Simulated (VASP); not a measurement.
# YSe (Fm-3m) in VASP: notebook

The runs below take YSe through single point, with PBE, revPBE.

All numbers are computed with VASP 6.6.1; they aren't measurements. Logs are shortened: lines on timing, memory, paths and dates and some standing lists are left out, and cuts for length are marked.

### 1 Starting point

The structure is cubic, space group Fm-3m (No. 225). Conventional cell: a = 5.703 Å, b = 5.703 Å, c = 5.703 Å, α = 90.00°, β = 90.00°, γ = 90.00°. Around Y (site symmetry m-3m) lie 6 Se at 2.85 Å. Se (site symmetry m-3m) is surrounded by 6 Y at 2.85 Å.

### 2 Single point, PBE

File INCAR:

```
PREC = Accurate
ENCUT = 520
EDIFF = 1E-7
ISMEAR = -1
SIGMA = 0.02
LREAL = F
LASPH = T
NELM = 80
ALGO = Fast
ISIF = 2
LWAVE = F
LCHARG = F
GGA = PE
NBANDS = 16
```

File KPOINTS:

```
regular mesh
0
Gamma
  6 6 6
```

File POSCAR:

```
YSe
1.0
    0.0000000000      2.8515000000      2.8515000000
    2.8515000000      0.0000000000      2.8515000000
    2.8515000000      2.8515000000      0.0000000000
Y Se
1 1
Direct
    0.5000000000      0.5000000000      0.5000000000
    0.0000000000      0.0000000000      0.0000000000
```

Potentials or basis: VASP PAW PBE potentials, release 64 (Y_sv, Se).

Command:

```sh
cat potpaw_PBE.64/Y_sv/POTCAR potpaw_PBE.64/Se/POTCAR > POTCAR
mpirun -np 1 vasp_std > vasp.out
```

OUTCAR:

```text
PREC = Accurate
   ENCUT = 520
   EDIFF = 1E-7
   ISMEAR = -1
   LREAL = F
   LASPH = T
   NELM = 80
   ISIF = 2
   GGA = PE

 ion  position               nearest neighbor table
   1  0.500  0.500  0.500-   2 2.85   2 2.85   2 2.85   2 2.85   2 2.85   2 2.85
   2  0.000  0.000  0.000-   1 2.85   1 2.85   1 2.85   1 2.85   1 2.85   1 2.85

  LATTYP: Found a face centered cubic cell.
 ALAT       =     5.7030000000

  Lattice vectors:

 A1 = (   0.0000000000,   2.8515000000,   2.8515000000)
 A2 = (   2.8515000000,   0.0000000000,   2.8515000000)
 A3 = (   2.8515000000,   2.8515000000,   0.0000000000)

Analysis of symmetry for initial positions (statically):
=====================================================================
 Subroutine PRICEL returns:
 Original cell was already a primitive cell.

 Routine SETGRP: Setting up the symmetry group for a
 face centered cubic supercell.

 Subroutine GETGRP returns: Found 48 space group operations
 (whereof 48 operations were pure point group operations)
 out of a pool of 48 trial point group operations.

The static configuration has the point symmetry O_h .

Analysis of symmetry for dynamics (positions and initial velocities):
=====================================================================
 Subroutine PRICEL returns:
 Original cell was already a primitive cell.

 Routine SETGRP: Setting up the symmetry group for a
 face centered cubic supercell.

 Subroutine GETGRP returns: Found 48 space group operations
 (whereof 48 operations were pure point group operations)
 out of a pool of 48 trial point group operations.

The dynamic configuration has the point symmetry O_h .

 Subroutine INISYM returns: Found 48 space group operations
 (whereof 48 operations are pure point group operations),
 and found     1 'primitive' translations

----------------------------------------------------------------------------------------

                                     Primitive cell

  volume of cell :      46.3714

  direct lattice vectors                    reciprocal lattice vectors
     0.000000000  2.851500000  2.851500000    -0.175346309  0.175346309  0.175346309
     2.851500000  0.000000000  2.851500000     0.175346309 -0.175346309  0.175346309
     2.851500000  2.851500000  0.000000000     0.175346309  0.175346309 -0.175346309

  length of vectors
     4.032629973  4.032629973  4.032629973     0.303708716  0.303708716  0.303708716

  position of ions in fractional coordinates (direct lattice)
[... 70 lines left out ...]
   EDIFF  = 0.1E-06   stopping-criterion for ELM
   LREAL  =      F    real-space projection
   EDIFFG = 0.1E-05   stopping-criterion for IOM
   NSW    =      0    number of steps for IOM
   IBRION =     -1    ionic relax: 0-MD 1-quasi-New 2-CG
   NFREE  =      0    steps in history (QN), initial steepest desc. (CG)
   ISIF   =      2    stress and relaxation
   ISYM   =      2    0-nonsym 1-usesym 2-fastsym
   POTIM  = 0.5000    time-step for ionic-motion
   TEBEG  =    0.0;   TEEND  =   0.0 temperature during run
   PSTRESS=    0.0 pullay stress
   NELECT =      17.0000    total number of electrons
   NUPDOWN=      -1.0000    fix difference up-down
   EMIN   =  10.00;   EMAX   =-10.00  energy-range for DOS
   EFERMI =   0.00;   METHOD = LEGACY
   ISMEAR =    -1;   SIGMA  =   0.02  broadening in eV -4-tet -1-fermi 0-gaus
   EFERMI_NEDOS =   21; number of points for ismear=-14 and -15
   IALGO  =     68    algorithm
   IMIX   =      4    mixing-type and parameters
     AMIX     =   0.40;   BMIX     =  1.00
     AMIX_MAG =   1.60;   BMIX_MAG =  1.00
  volume/ion in A,a.u.               =      23.19       156.46
  Fermi-wavevector in a.u.,A,eV,Ry     =   1.171677  2.214148 18.678433  1.372826
  Thomas-Fermi vector in A             =   2.308117
   LORBIT       =      0    0 simple, 1 ext, 2 COOP (PROOUT), +10 PAW based schemes
   GGA     = PE    functional components
   LHFCALC =     F    Hartree Fock is set to
   AEXX    =    0.0000 exact exchange contribution
   IVDW    =     0    specifies the selected vdW correction
   LEPSILON=     F    determine dielectric tensor
   LRPA    =     F    only Hartree local field effects (RPA)
 non-spin polarized calculation
 RMM-DIIS sequential band-by-band and
  energy-cutoff  :      520.00
  volume of cell :       46.37
 maximum number of plane-waves:      1272
 NGX is ok and might be reduce to    30
   NGX = 15   NGY = 15   NGZ = 15

 number of electron      17.0000002 magnetization

 Free energy of the ion-electron system (eV)
  ---------------------------------------------------
  ext. energy  EPLUGINS =         0.00000000
  ---------------------------------------------------
  free energy    TOTEN  =       -13.49586940 eV

  energy without entropy =      -13.49503560  energy(sigma->0) =      -13.49545250

 E-fermi :   6.1813     XC(G=0): -10.2876

 val. band max:        6.1592977789   @ k =   0.1667   0.0000   0.0000
 cond. band min:       6.4123385896   @ k =   0.1667   0.0000   0.0000
 fundamental gap:      0.2530408107
 Fermi energy:         6.1812698733

 k-point     1 :       0.0000    0.0000    0.0000
  band No.  band energies     occupation
      1     -37.4768      2.00000
      2     -17.4430      2.00000
      3     -17.4430      2.00000
      4     -17.4430      2.00000
      5      -9.0663      2.00000
      6       3.1430      2.00000
[... 281 lines left out ...]
      3     -17.5609      2.00000
      4     -17.5436      2.00000
      5      -8.2867      2.00000
      6       0.8305      2.00000
[... 8 lines left out ...]
     15      13.5072      0.00000
     16      14.8066      0.00000

------------------------ aborting loop because EDIFF is reached ----------------------------------------

  FORCE on cell =-STRESS in cart. coord.  units (eV):
  Direction    XX          YY          ZZ          XY          YZ          ZX
  --------------------------------------------------------------------------------------
  -------------------------------------------------------------------------------------
  Total        0.8574527      0.8574527      0.8574527      0.0000000      0.0000000      0.0000000
  in kB       29.6258374     29.6258374     29.6258374      0.0000000      0.0000000      0.0000000
  external PRESSURE =      29.6258374 kB  Pullay stress =       0.0000000 kB

 VOLUME and BASIS-vectors are now :
 -----------------------------------------------------------------------------
  energy-cutoff  :      520.00
  volume of cell :       46.37
      direct lattice vectors                 reciprocal lattice vectors
     0.000000000  2.851500000  2.851500000    -0.175346309  0.175346309  0.175346309
     2.851500000  0.000000000  2.851500000     0.175346309 -0.175346309  0.175346309
     2.851500000  2.851500000  0.000000000     0.175346309  0.175346309 -0.175346309

 POSITION                                       TOTAL-FORCE (eV/Angst)
 -----------------------------------------------------------------------------------
      2.85150      2.85150      2.85150        -0.000000      0.000000      0.000000
      0.00000      0.00000      0.00000         0.000000      0.000000     -0.000000
 -----------------------------------------------------------------------------------
    total drift:                                0.000000     -0.000000      0.000000

  FREE ENERGIE OF THE ION-ELECTRON SYSTEM (eV)
  ---------------------------------------------------
  free  energy   TOTEN  =       -13.4958694010 eV

  energy  without entropy=      -13.4950355963  energy(sigma->0) =      -13.49545250
```

OSZICAR:

```text
N       E                     dE             d eps       ncg     rms          rms(c)
DAV:   1     0.585405836476E+02    0.58541E+02   -0.80672E+03   512   0.969E+02
DAV:   2    -0.107941455442E+02   -0.69335E+02   -0.65956E+02   712   0.213E+02
DAV:   3    -0.140641915786E+02   -0.32700E+01   -0.32517E+01   776   0.334E+01
[... 12 lines left out ...]
RMM:  16    -0.134958697291E+02    0.10654E-04   -0.14742E-04   607   0.853E-02    0.445E-02
RMM:  17    -0.134958692401E+02    0.48900E-06   -0.11366E-05   644   0.256E-02    0.193E-02
RMM:  18    -0.134958692389E+02    0.11541E-08   -0.43846E-06   658   0.122E-02    0.162E-03
RMM:  19    -0.134958694408E+02   -0.20187E-06   -0.11531E-06   619   0.515E-03    0.434E-03
RMM:  20    -0.134958694010E+02    0.39756E-07   -0.33887E-07   477   0.193E-03
   1 F= -.13495869E+02 E0= -.13495452E+02  d E =-.833805E-03
```

Run time: 19 s. Hardware: 1 thread of Intel Xeon Platinum 8488C (Sapphire Rapids), shared host; peak memory 0.18 GiB.

What came out:

```yaml
Free_energy: -13.4959 eV
Pressure: 3.0 GPa
Band_gap_on_the_k_mesh: none (metal or under the smearing width)
```

### 3 Single point, PBE

INCAR, as its differences from that of step 2:

```diff
@@ -7,3 +7,3 @@
 LASPH = T
-NELM = 80
+NELM = 100
 ALGO = Fast
```

File KPOINTS:

```
Automatic mesh
0
Gamma
  6 6 6
```

POSCAR is that of step 2.

Potentials or basis: VASP PAW PBE potentials, release 64 (Y_sv, Se).

Command:

```sh
cat potpaw_PBE.64/Y_sv/POTCAR potpaw_PBE.64/Se/POTCAR > POTCAR
mpirun -np 1 vasp_std > vasp.out
```

Run time: 28 s. Hardware: 1 thread of Intel Xeon Platinum 8488C (Sapphire Rapids), shared host; peak memory 0.18 GiB.

The run converged. Its results:

```yaml
Free_energy: -13.4959 eV
Pressure: 3.0 GPa
Band_gap_on_the_k_mesh: none (metal or under the smearing width)
```

Levels at points of the mesh, in eV from the Fermi level:
| k point | band 6 | band 7 | band 8 | band 9 | band 10 | band 11 | band 12 | band 13 |
| --- | --- | --- | --- | --- | --- | --- | --- | --- |
| (0.00, 0.00, 0.00) | -3.04 | -3.04 | -3.04 | -0.24 | -0.24 | -0.24 | 0.55 | 0.55 |
| (0.50, 0.00, 0.00) | -6.94 | -4.94 | -4.94 | 1.73 | 2.30 | 2.30 | 2.40 | 5.63 |
| (0.50, 0.50, 0.00) | -5.51 | -3.91 | -3.91 | -2.21 | 1.66 | 2.56 | 3.20 | 3.20 |

### 4 Single point, revPBE, non-collinear spin, zero start, spin-orbit coupling

This run uses another cell than the first one, of 22.26 Å³/atom, 0.960 times its volume.

File INCAR:

```
SYSTEM = YSe
PREC = Accurate
ENCUT = 520
EDIFF = 1E-7
ISMEAR = -5
SIGMA = 0.1
LREAL = .False.
LASPH = .True.
NELM = 150
ALGO = Normal
ISIF = 2
LWAVE = .False.
LCHARG = .False.
LNONCOLLINEAR = .True.
MAGMOM = 0 0 0 0 0 0
LORBIT = 11
LSORBIT = .True.
GGA_COMPAT = .False.
LORBMOM = .True.
LMAXMIX = 4
GGA = RE
NBANDS = 29
```

File KPOINTS:

```
Automatic mesh
0
Gamma
  8 8 8
  0 0 0
```

File POSCAR:

```
YSe
1.0
    0.0000000000      2.8129614920      2.8129614920
    2.8129614920      0.0000000000      2.8129614920
    2.8129614920      2.8129614920      0.0000000000
Y Se
1 1
Direct
    0.5000000000      0.5000000000      0.5000000000
    0.0000000000      0.0000000000      0.0000000000
```

Potentials or basis: VASP PAW PBE potentials, release 64 (Y_sv, Se).

Command:

```sh
cat potpaw_PBE.64/Y_sv/POTCAR potpaw_PBE.64/Se/POTCAR > POTCAR
mpirun -np 1 vasp_ncl > vasp.out
```

OUTCAR:

```text
SYSTEM = YSe
   PREC = Accurate
   ENCUT = 520
   EDIFF = 1E-7
   ISMEAR = -5
   LREAL = .False.
   LASPH = .True.
   NELM = 150
   ISIF = 2
   LNONCOLLINEAR = .True.
   LORBIT = 11
   LSORBIT = .True.
   GGA = RE

 ion  position               nearest neighbor table
   1  0.500  0.500  0.500-   2 2.81   2 2.81   2 2.81   2 2.81   2 2.81   2 2.81
   2  0.000  0.000  0.000-   1 2.81   1 2.81   1 2.81   1 2.81   1 2.81   1 2.81

  LATTYP: Found a face centered cubic cell.
 ALAT       =     5.6259229840

  Lattice vectors:

 A1 = (   0.0000000000,   2.8129614920,   2.8129614920)
 A2 = (   2.8129614920,   0.0000000000,   2.8129614920)
 A3 = (   2.8129614920,   2.8129614920,   0.0000000000)

Analysis of symmetry for initial positions (statically):
[... 1046 lines left out ...]
     0.0000000     0.0000000     0.0000000     0.0000000     0.0000000     0.0000000    -0.0000000
     0.0000000     0.0000000     0.0000000     0.0000000     0.0000000     0.0000000     0.0000000
     0.0000000     0.0000000     0.0000000    -0.0000000     0.0000000    -0.0000000     0.0000000
     0.0000000     0.0000000    -0.0000000     0.0000000    -0.0000000     0.0000000     0.0000000
     0.0000000     0.0000000     0.0000000    -0.0000000     0.0000000    -0.0000000     0.0000000
     0.0000000     0.0000000    -0.0000000     0.0000000    -0.0000000     0.0000000     0.0000000
    -0.0000000     0.0000000     0.0000000     0.0000000     0.0000000     0.0000000     0.0000000

 Ion:    2  E_soc:     -0.0355450
 l=   1
     0.0000000    -0.0059193    -0.0059193
    -0.0059193     0.0000000    -0.0059193
    -0.0059193    -0.0059193     0.0000000
 l=   2
     0.0000000    -0.0000093     0.0000000    -0.0000093     0.0000044
    -0.0000093     0.0000000     0.0000033    -0.0000093     0.0000011
     0.0000000     0.0000033     0.0000000     0.0000033     0.0000000
    -0.0000093    -0.0000093     0.0000033     0.0000000     0.0000011
     0.0000044     0.0000011     0.0000000     0.0000011     0.0000000
 l=   3
     0.0000000     0.0000000     0.0000000     0.0000000     0.0000000     0.0000000     0.0000000
     0.0000000     0.0000000     0.0000000     0.0000000     0.0000000     0.0000000     0.0000000
     0.0000000     0.0000000     0.0000000     0.0000000     0.0000000     0.0000000     0.0000000
     0.0000000     0.0000000     0.0000000     0.0000000     0.0000000     0.0000000     0.0000000
     0.0000000     0.0000000     0.0000000     0.0000000     0.0000000     0.0000000     0.0000000
     0.0000000     0.0000000     0.0000000     0.0000000     0.0000000     0.0000000     0.0000000
     0.0000000     0.0000000     0.0000000     0.0000000     0.0000000     0.0000000     0.0000000

 total charge

# of ion       s       p       d       f       tot
--------------------------------------------------
    1        2.153   6.341   1.150   0.059   9.704
    2        1.429   2.522   0.051   0.000   4.002
--------------------------------------------------
tot          3.582   8.863   1.202   0.059  13.706

 magnetization (x)

# of ion       s       p       d       f       tot
--------------------------------------------------
    1        0.000   0.000  -0.000   0.000  -0.000
    2        0.000   0.000   0.000   0.000   0.000
--------------------------------------------------
tot          0.000   0.000  -0.000   0.000   0.000

 magnetization (y)

# of ion       s       p       d       f       tot
--------------------------------------------------
    1        0.000   0.000  -0.000   0.000   0.000
    2       -0.000   0.000   0.000   0.000  -0.000
--------------------------------------------------
tot          0.000   0.000  -0.000   0.000   0.000

 magnetization (z)

# of ion       s       p       d       f       tot
--------------------------------------------------
    1       -0.000   0.000  -0.000   0.000  -0.000
    2        0.000   0.000  -0.000   0.000   0.000
--------------------------------------------------
tot         -0.000   0.000  -0.000   0.000  -0.000
```

OSZICAR:

```text
N       E                     dE             d eps       ncg     rms          rms(c)
DAV:   1     0.835597547967E+02    0.83560E+02   -0.80933E+03  1682   0.112E+03
DAV:   2    -0.648359033030E+01   -0.90043E+02   -0.85618E+02  2073   0.265E+02
DAV:   3    -0.130262670380E+02   -0.65427E+01   -0.64397E+01  2565   0.510E+01
DAV:   4    -0.133777463286E+02   -0.35148E+00   -0.34980E+00  2399   0.994E+00
DAV:   5    -0.133813412723E+02   -0.35949E-02   -0.35884E-02  2145   0.106E+00    0.275E+01
DAV:   6    -0.128573208675E+02    0.52402E+00   -0.74943E-01  1917   0.565E+00    0.187E+01
DAV:   7    -0.128225931445E+02    0.34728E-01   -0.59992E-01  2320   0.488E+00    0.630E+00
DAV:   8    -0.128096012793E+02    0.12992E-01   -0.57674E-02  1995   0.155E+00    0.238E+00
DAV:   9    -0.128066412140E+02    0.29601E-02   -0.30167E-02  1925   0.115E+00    0.530E-01
DAV:  10    -0.128060263496E+02    0.61486E-03   -0.54408E-03  1904   0.446E-01    0.235E-01
DAV:  11    -0.128060104413E+02    0.15908E-04   -0.52045E-04  2183   0.186E-01    0.564E-02
DAV:  12    -0.128060010210E+02    0.94203E-05   -0.47805E-05  2014   0.505E-02    0.539E-02
DAV:  13    -0.128059968978E+02    0.41232E-05   -0.51055E-06  2121   0.158E-02    0.257E-02
DAV:  14    -0.128059930498E+02    0.38480E-05   -0.52165E-06  1978   0.172E-02    0.144E-02
DAV:  15    -0.128059938388E+02   -0.78903E-06   -0.51618E-07  1928   0.573E-03    0.415E-03
DAV:  16    -0.128059939579E+02   -0.11908E-06   -0.27949E-08  1081   0.134E-03    0.185E-03
DAV:  17    -0.128059939745E+02   -0.16662E-07   -0.56300E-09  1001   0.633E-04
   1 F= -.12805994E+02 E0= -.12805994E+02  d E =0.000000E+00  mag=    -0.0000    -0.0000     0.0000
```

It took 66 s on 1 thread of AMD EPYC 9R45 (Zen 5), shared host; peak memory 0.29 GiB.

Results:

```
Free energy                                           : -12.8060 eV
Pressure                                              : 8.6 GPa
Net moment                                            : 0.00 μB per cell
Valence electrons inside the program's atomic spheres : Y 9.70; Se 4.00
```

Moments on the atoms (μB; x, y, z):
```
Y   0.00 0.00 0.00
Se  0.00 0.00 0.00
```

Caveat: the PAW data sets were made with another functional, which shifts forces and pressure a little.
